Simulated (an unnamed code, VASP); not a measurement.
## Cross-check of Si23GeO48 (Ge_Si) between VASP and the unnamed code

Wanted: the spread between two codes on one cell, functional and k mesh. Of the first pair: The structure shown is the start of the unnamed-code relaxation below; VASP solves that cell, so the two are compared at the walk's first step.

Main program and level: unnamed code; plane waves, with VASP 6.6.1 beside it; r2SCAN.

### Step 1. The structure

The cell holds 72 atoms: 23 Si, 48 O and 1 Ge. Cell: a = 9.842 Å, b = 9.842 Å, c = 10.833 Å, α = 90.0°, β = 90.0°, γ = 120.0°. It derives from SiO2 (SiO2 (P3_121)). Nearest the centre at fractional (0.266, 0.266, 0.500): Ge72 at 0.05 Å, O24 at 1.59 Å, O31 at 1.60 Å, O33 at 1.62 Å, O29 at 1.65 Å, Si5 at 3.02 Å, Si11 at 3.03 Å, Si13 at 3.04 Å.

### Step 2. The unnamed code: relaxation, r2SCAN

The unnamed code runs on its PAW soft_1 files.

The two programs are compared at the cell with which this relaxation starts, whose forces are those of its first step.

The input, input.yaml:

```yaml
crystal:
  lattice:
    - [9.84220413, 0.0, 0.0]
    - [-4.92110207, 8.52359881, 0.0]
    - [0.0, 0.0, 10.83306953]
  atoms:
    - { symbol: Si, position: [0.26551436, 0.26551436, 0.0] }
    - { symbol: Si, position: [0.0, 0.23448564, 0.33333333] }
    - { symbol: Si, position: [0.23448564, 0.0, 0.16666667] }
    - { symbol: O, position: [0.13451903, 0.2066065, 0.39229212] }
    - { symbol: O, position: [0.2933935, 0.42791253, 0.05895878] }
    - { symbol: O, position: [0.07208747, 0.36548097, 0.22562545] }
    - { symbol: O, position: [0.2066065, 0.13451903, 0.10770788] }
    - { symbol: O, position: [0.36548097, 0.07208747, 0.27437455] }
    - { symbol: O, position: [0.42791253, 0.2933935, 0.44104122] }
    - { symbol: Ge, position: [0.26551436, 0.26551436, 0.5] }
    - { symbol: Si, position: [0.0, 0.23448564, 0.83333333] }
    - { symbol: Si, position: [0.23448564, 0.0, 0.66666667] }
    - { symbol: O, position: [0.13451903, 0.2066065, 0.89229212] }
    - { symbol: O, position: [0.2933935, 0.42791253, 0.55895878] }
    - { symbol: O, position: [0.07208747, 0.36548097, 0.72562545] }
    - { symbol: O, position: [0.2066065, 0.13451903, 0.60770788] }
    - { symbol: O, position: [0.36548097, 0.07208747, 0.77437455] }
    - { symbol: O, position: [0.42791253, 0.2933935, 0.94104122] }
    - { symbol: Si, position: [0.26551436, 0.76551436, 0.0] }
    - { symbol: Si, position: [0.0, 0.73448564, 0.33333333] }
    - { symbol: Si, position: [0.23448564, 0.5, 0.16666667] }
    - { symbol: O, position: [0.13451903, 0.7066065, 0.39229212] }
    - { symbol: O, position: [0.2933935, 0.92791253, 0.05895878] }
    - { symbol: O, position: [0.07208747, 0.86548097, 0.22562545] }
    - { symbol: O, position: [0.2066065, 0.63451903, 0.10770788] }
    - { symbol: O, position: [0.36548097, 0.57208747, 0.27437455] }
    - { symbol: O, position: [0.42791253, 0.7933935, 0.44104122] }
    - { symbol: Si, position: [0.26551436, 0.76551436, 0.5] }
    - { symbol: Si, position: [0.0, 0.73448564, 0.83333333] }
    - { symbol: Si, position: [0.23448564, 0.5, 0.66666667] }
    - { symbol: O, position: [0.13451903, 0.7066065, 0.89229212] }
    - { symbol: O, position: [0.2933935, 0.92791253, 0.55895878] }
    - { symbol: O, position: [0.07208747, 0.86548097, 0.72562545] }
    - { symbol: O, position: [0.2066065, 0.63451903, 0.60770788] }
    - { symbol: O, position: [0.36548097, 0.57208747, 0.77437455] }
    - { symbol: O, position: [0.42791253, 0.7933935, 0.94104122] }
    - { symbol: Si, position: [0.76551436, 0.26551436, 0.0] }
    - { symbol: Si, position: [0.5, 0.23448564, 0.33333333] }
    - { symbol: Si, position: [0.73448564, 0.0, 0.16666667] }
    - { symbol: O, position: [0.63451903, 0.2066065, 0.39229212] }
    - { symbol: O, position: [0.7933935, 0.42791253, 0.05895878] }
    - { symbol: O, position: [0.57208747, 0.36548097, 0.22562545] }
    - { symbol: O, position: [0.7066065, 0.13451903, 0.10770788] }
    - { symbol: O, position: [0.86548097, 0.07208747, 0.27437455] }
    - { symbol: O, position: [0.92791253, 0.2933935, 0.44104122] }
    - { symbol: Si, position: [0.76551436, 0.26551436, 0.5] }
    - { symbol: Si, position: [0.5, 0.23448564, 0.83333333] }
    - { symbol: Si, position: [0.73448564, 0.0, 0.66666667] }
    - { symbol: O, position: [0.63451903, 0.2066065, 0.89229212] }
    - { symbol: O, position: [0.7933935, 0.42791253, 0.55895878] }
    - { symbol: O, position: [0.57208747, 0.36548097, 0.72562545] }
    - { symbol: O, position: [0.7066065, 0.13451903, 0.60770788] }
    - { symbol: O, position: [0.86548097, 0.07208747, 0.77437455] }
    - { symbol: O, position: [0.92791253, 0.2933935, 0.94104122] }
    - { symbol: Si, position: [0.76551436, 0.76551436, 0.0] }
    - { symbol: Si, position: [0.5, 0.73448564, 0.33333333] }
    - { symbol: Si, position: [0.73448564, 0.5, 0.16666667] }
    - { symbol: O, position: [0.63451903, 0.7066065, 0.39229212] }
    - { symbol: O, position: [0.7933935, 0.92791253, 0.05895878] }
    - { symbol: O, position: [0.57208747, 0.86548097, 0.22562545] }
    - { symbol: O, position: [0.7066065, 0.63451903, 0.10770788] }
    - { symbol: O, position: [0.86548097, 0.57208747, 0.27437455] }
    - { symbol: O, position: [0.92791253, 0.7933935, 0.44104122] }
    - { symbol: Si, position: [0.76551436, 0.76551436, 0.5] }
    - { symbol: Si, position: [0.5, 0.73448564, 0.83333333] }
    - { symbol: Si, position: [0.73448564, 0.5, 0.66666667] }
    - { symbol: O, position: [0.63451903, 0.7066065, 0.89229212] }
    - { symbol: O, position: [0.7933935, 0.92791253, 0.55895878] }
    - { symbol: O, position: [0.57208747, 0.86548097, 0.72562545] }
    - { symbol: O, position: [0.7066065, 0.63451903, 0.60770788] }
    - { symbol: O, position: [0.86548097, 0.57208747, 0.77437455] }
    - { symbol: O, position: [0.92791253, 0.7933935, 0.94104122] }
  host:
    repeats: [2, 2, 2]
    atoms:
      - { symbol: Si, position: [0.53102872, 0.53102872, 0.0] }
      - { symbol: Si, position: [0.0, 0.46897128, 0.66666667] }
      # ... 7 more atoms of the perfect host
basis:
  ecutwfc: 500
  xc_grid: 2
hamiltonian:
  xc: r2scan
  pseudopotentials: { kind: paw, paw: { folder: soft_1 } }
kpoints:
  mp_grid: { grid: [1, 1, 1], shift: [0.25, 0.25, 0.25] }
scf:
  occupations: { method: fixed }
  max_iter: 100
output:
  forces: true
  charged_corrections:
    epsilon: [2.49, 2.49, 2.52]
    static_epsilon: [4.64, 4.64, 4.86]
    defect_position: [0.265514, 0.265514, 0.5]
relax:
  f_tol: 0.02
  max_steps: 80
  random_displacement: { amplitude: 0.05, seed: 8219 }
checkpoint:
  write: "../q0.relax.run"
  compress: false
  write_wavefunctions: true
  write_every: 100000
```

Launch:

```
dft run input.yaml --threads 8 --pin off --max-ram 22609MiB --backend cpu --events-out ev --progress --plain --runs-dir out
```

Numbers of over 12 decimals in the logs are rounded to 6 here.

What it wrote:

```text
Engine: dft, aarch64-unknown-linux-gnu
Pseudopotentials: kind: paw
Pseudopotential: Si, paw, valence charge 4, recommended cutoff 500 eV (meta_gga), soft_1/Si.paw
Pseudopotential: O, paw, valence charge 6, recommended cutoff 500 eV (meta_gga), soft_1/O.paw
Pseudopotential: Ge, paw, valence charge 14, recommended cutoff 500 eV (meta_gga), soft_1/Ge.paw
Functional definition: r2SCAN
  parameter k0 = 0.174
  parameter k1 = 0.065
  parameter a1 = 4.9479
  exchange = r2scan_x(k0 = k0, k1 = k1, a1 = a1)
  correlation = r2scan_c
Crystal: 72 atoms, lattice volume = 908.797 Å³
Basis set: ecut = 500 eV, 23025 PW (Γ), exchange–correlation on 144×144×160 points (8 copies of the dense FFT grid, shifted against one another)
Bands: 269, of which v1, the nominal top of the filled ones, is band 197 counted from 1 (196 counted from 0)
Symmetry: 1 space group operations
k-points: 1
Non-local potential: Si, projectors of the file, l = 0: 2, l = 1: 2, l = 2: 1
Non-local potential: O, projectors of the file, l = 0: 2, l = 1: 2, l = 2: 1
Non-local potential: Ge, projectors of the file, l = 0: 2, l = 1: 2, l = 2: 3, l = 3: 1
PAW form: soft (Blöchl's): semilocal exchange-correlation on the pseudo side does not see the compensation charge
PAW frozen core: Si, regenerated for the run's functional (the file was generated under x = pbe(κ = 0.804, μ = 0.219515), c = pbe(β = 0.066725))
PAW frozen core: O, regenerated for the run's functional (the file was generated under x = pbe(κ = 0.804, μ = 0.219515), c = pbe(β = 0.066725))
PAW frozen core: Ge, regenerated for the run's functional (the file was generated under x = pbe(κ = 0.804, μ = 0.219515), c = pbe(β = 0.066725))
PAW one-centre angular grid: Si, 302 points (default); XC on 160 Gauss nodes
PAW one-centre angular grid: O, 302 points (default); XC on 160 Gauss nodes
PAW one-centre angular grid: Ge, 590 points (default); XC on 160 Gauss nodes
Initial density: superposition of atomic densities (chi_scale 0.1, normalization cell, long waves kept (reshape's long-wave potential 0.35 eV rms))
Initial wavefunctions: pseudopotential atomic-orbital guess
Functional: x = r2scan, c = r2scan; τ floored in thin density (d = 2e-4 eV/Å³)
SCF iter   1: F=—  HF=-46408.440298 eV  |F-HF|=—  |Δ(HF+E_count)|=         —  Δρ=1.31e-1  dr2=1.42e2  dr2_τ=1.64e1  ethr=3.10e-3  ⟨swp⟩=5.0  Hψ=1017  notcnv=0  defer=70
preconditioner: auto → Resta (q_TF=auto, 2.374 Å⁻¹)  ε∞=2.6  [insulator: Δε(μ)=7.465 eV  Ē_g=19.249 eV  n_scr=212 (ndim 8)  ℏωp=24.1 eV  f_vac=0.005  ε∞_Penn≈2.6]
SCF iter   2: F=—  HF=-46375.039103 eV  |F-HF|=—  |Δ(HF+E_count)|=    3.34e1  Δρ=4.46e-2  dr2=9.28e0  dr2_τ=2.80e0  ethr=3.10e-3  ⟨swp⟩=3.0  Hψ=626  notcnv=0  defer=68
SCF iter   3: F=—  HF=-46377.737883 eV  |F-HF|=—  |Δ(HF+E_count)|=    2.70e0  Δρ=2.16e-2  dr2=2.34e0  dr2_τ=1.64e-1  ethr=2.36e-3  ⟨swp⟩=3.0  Hψ=207  notcnv=0  defer=70
SCF iter   4: F=—  HF=-46378.140350 eV  |F-HF|=—  |Δ(HF+E_count)|=   4.02e-1  Δρ=2.10e-3  dr2=2.60e-2  dr2_τ=4.28e-3  ethr=5.95e-4  ⟨swp⟩=3.0  Hψ=479  notcnv=0  defer=70
SCF iter   5: F=—  HF=-46378.150526 eV  |F-HF|=—  |Δ(HF+E_count)|=   1.02e-2  Δρ=1.10e-3  dr2=7.47e-3  dr2_τ=9.10e-4  ethr=6.60e-6  ⟨swp⟩=3.0  Hψ=402  notcnv=0  defer=70
SCF iter   6: F=—  HF=-46378.151773 eV  |F-HF|=—  |Δ(HF+E_count)|=   1.25e-3  Δρ=2.20e-4  dr2=3.53e-4  dr2_τ=5.28e-5  ethr=1.90e-6  ⟨swp⟩=2.0  Hψ=468  notcnv=0  defer=70
SCF iter   7: F=—  HF=-46378.151992 eV  |F-HF|=—  |Δ(HF+E_count)|=   2.19e-4  Δρ=8.30e-5  dr2=4.63e-5  dr2_τ=5.57e-6  ethr=8.97e-8  ⟨swp⟩=2.0  Hψ=398  notcnv=0  defer=70
SCF iter   8: F=-46378.152019 eV  HF=-46378.152019 eV  |F-HF|=1.40e-7  |Δ(HF+E_count)|=   2.65e-5  Δρ=2.54e-5  dr2=4.66e-6  dr2_τ=5.50e-7  ethr=2.54e-9  ⟨swp⟩=5.0  Hψ=1008  notcnv=0
SCF 1 converged in 8 iterations: F = -46378.152019 eV  dr2 = 4.66e-6
  greatest PAW one-centre occupation: 0.999 electrons in one spin orbital (limit 2), on the Ge atom at site 9 (counted from 0), in its partial waves of l = 2
relax step   1: F+E_penalty+E_count = -46378.15201912 eV  Δ(F+E_penalty+E_count) = +0.000e0 eV  max|allowed force component| = 5.491e0 eV/Å  Δτ_max = 0.0000 Å  (8 SCF iters, dr2 threshold 1.00e-5 eV, accepted)
Initial density: handed on by an earlier stage of this run
Initial wavefunctions: those handed on with the density
iter 1 solved again at ethr=1.08e-4 eV; its pass at ethr=3.10e-3 eV (dr2=4.27e-1 eV) is discarded
SCF iter   1: F=—  HF=-46380.916648 eV  |F-HF|=—  |Δ(HF+E_count)|=         —  Δρ=7.79e-3  dr2=4.48e-1  dr2_τ=1.82e0  ethr=1.08e-4  ⟨swp⟩=2.0  Hψ=891  notcnv=0  defer=70
preconditioner: auto → Resta (q_TF=auto, 2.374 Å⁻¹)  ε∞=2.8  [insulator: Δε(μ)=7.055 eV  Ē_g=18.479 eV  n_scr=212 (ndim 8)  ℏωp=24.4 eV  f_vac=0.116  ε∞_Penn≈2.8]
SCF iter   2: F=—  HF=-46380.827204 eV  |F-HF|=—  |Δ(HF+E_count)|=   8.94e-2  Δρ=3.66e-3  dr2=9.24e-2  dr2_τ=4.85e-3  ethr=1.08e-4  ⟨swp⟩=3.0  Hψ=402  notcnv=0  defer=70
[...]
max |Σ_I F_I| component: 7.76e-4 eV/Å
--- Band table (eV) ---
  k-point 0: bands = [... 193 lower, 2.0004, 2.0150, 2.0403, 2.0523, 9.0043, 9.7929, 10.2528, 10.3756, ... 68 higher]
--- Relaxed structure (5 steps of the walk, 5 accepted, 0 SCFs on fresh bases) ---
  F+E_penalty+E_count = -46382.36108461 eV   max|allowed force component| = 1.278e-2 eV/Å
  atoms:
    - { symbol: Si, position: [0.268409, 0.268182, -0.000315109] }
    - { symbol: Si, position: [0.000345904, 0.232997, 0.329854] }
    - { symbol: Si, position: [0.236283, 0.00234525, 0.167570] }
    - { symbol: O, position: [0.136067, 0.200175, 0.379755] }
    - { symbol: O, position: [0.295945, 0.430173, 0.059598] }
    - { symbol: O, position: [0.069780, 0.365131, 0.222751] }
    - { symbol: O, position: [0.210025, 0.137231, 0.107442] }
    - { symbol: O, position: [0.366519, 0.072868, 0.276331] }
    - { symbol: O, position: [0.447761, 0.298979, 0.445188] }
    - { symbol: Ge, position: [0.270365, 0.269909, 0.499778] }
    - { symbol: Si, position: [0.0023864, 0.235771, 0.831949] }
    - { symbol: Si, position: [0.233235, -0.000257725, 0.669693] }
    - { symbol: O, position: [0.137319, 0.209552, 0.892051] }
    - { symbol: O, position: [0.299233, 0.447170, 0.554505] }
    - { symbol: O, position: [0.072896, 0.365925, 0.723121] }
    - { symbol: O, position: [0.200342, 0.135316, 0.619576] }
    - { symbol: O, position: [0.365185, 0.069297, 0.776939] }
    - { symbol: O, position: [0.430410, 0.295828, 0.939754] }
    - { symbol: Si, position: [0.266116, 0.766995, 0.00106264] }
    - { symbol: Si, position: [0.000367275, 0.735721, 0.332527] }
    - { symbol: Si, position: [0.234264, 0.500464, 0.166820] }
    - { symbol: O, position: [0.134528, 0.708403, 0.392947] }
    - { symbol: O, position: [0.294368, 0.929525, 0.059815] }
    - { symbol: O, position: [0.073274, 0.867723, 0.225650] }
    - { symbol: O, position: [0.208057, 0.636334, 0.108870] }
    - { symbol: O, position: [0.362584, 0.571380, 0.276700] }
    - { symbol: O, position: [0.426889, 0.795561, 0.442319] }
    - { symbol: Si, position: [0.265104, 0.770050, 0.501047] }
    - { symbol: Si, position: [-0.00146921, 0.730975, 0.833848] }
    - { symbol: Si, position: [0.233902, 0.506677, 0.667178] }
    - { symbol: O, position: [0.133717, 0.705257, 0.894252] }
    - { symbol: O, position: [0.292726, 0.934175, 0.557127] }
    - { symbol: O, position: [0.071540, 0.861318, 0.725940] }
    - { symbol: O, position: [0.205490, 0.642987, 0.612215] }
    - { symbol: O, position: [0.362667, 0.574588, 0.776594] }
    - { symbol: O, position: [0.429220, 0.796598, 0.942227] }
    - { symbol: Si, position: [0.767228, 0.265870, -0.00150481] }
    - { symbol: Si, position: [0.507267, 0.233808, 0.332389] }
    - { symbol: Si, position: [0.731451, -0.00160712, 0.165696] }
[...]
- { symbol: Si, position: [0.770501, 0.264659, 0.498528] }
    - { symbol: Si, position: [0.500637, 0.233865, 0.832668] }
    - { symbol: Si, position: [0.735854, -0.000203766, 0.667006] }
[...]
- { symbol: Si, position: [0.763937, 0.763716, -0.000278211] }
    - { symbol: Si, position: [0.497520, 0.734753, 0.334603] }
    - { symbol: Si, position: [0.736697, 0.499651, 0.165042] }
[...]
- { symbol: O, position: [0.867495, 0.573030, 0.272745] }
    - { symbol: O, position: [0.926251, 0.793093, 0.439466] }
    - { symbol: Si, position: [0.764145, 0.763713, 0.499761] }
    - { symbol: Si, position: [0.499710, 0.736219, 0.834449] }
    - { symbol: Si, position: [0.735069, 0.497012, 0.664903] }
    - { symbol: O, position: [0.632637, 0.705265, 0.892376] }
    - { symbol: O, position: [0.793395, 0.925717, 0.560156] }
    - { symbol: O, position: [0.573064, 0.866889, 0.726653] }
    - { symbol: O, position: [0.706980, 0.631576, 0.606391] }
    - { symbol: O, position: [0.864472, 0.568545, 0.774146] }
    - { symbol: O, position: [0.925840, 0.790941, 0.940346] }
```

The job ended after 63 s (8 threads of Arm Neoverse V2, shared host; peak memory 2.2 GiB).

[end of part 1 of 2]

[Lines on the potential files, build, host, timing and source positions are cut from VASP's logs without a mark.]

[Logs are printed without paths, hosts, clocks, repeated set-up lines and the standing remarks that a program may print on its own settings, such as how far it seeks lower states.]

[Hosts, paths, dates, database ids (printed as entryN), source tags and the programs' standing remarks are cut or masked in the printed files.]

[VASP runs that did not converge can be left out without a line of their own.]
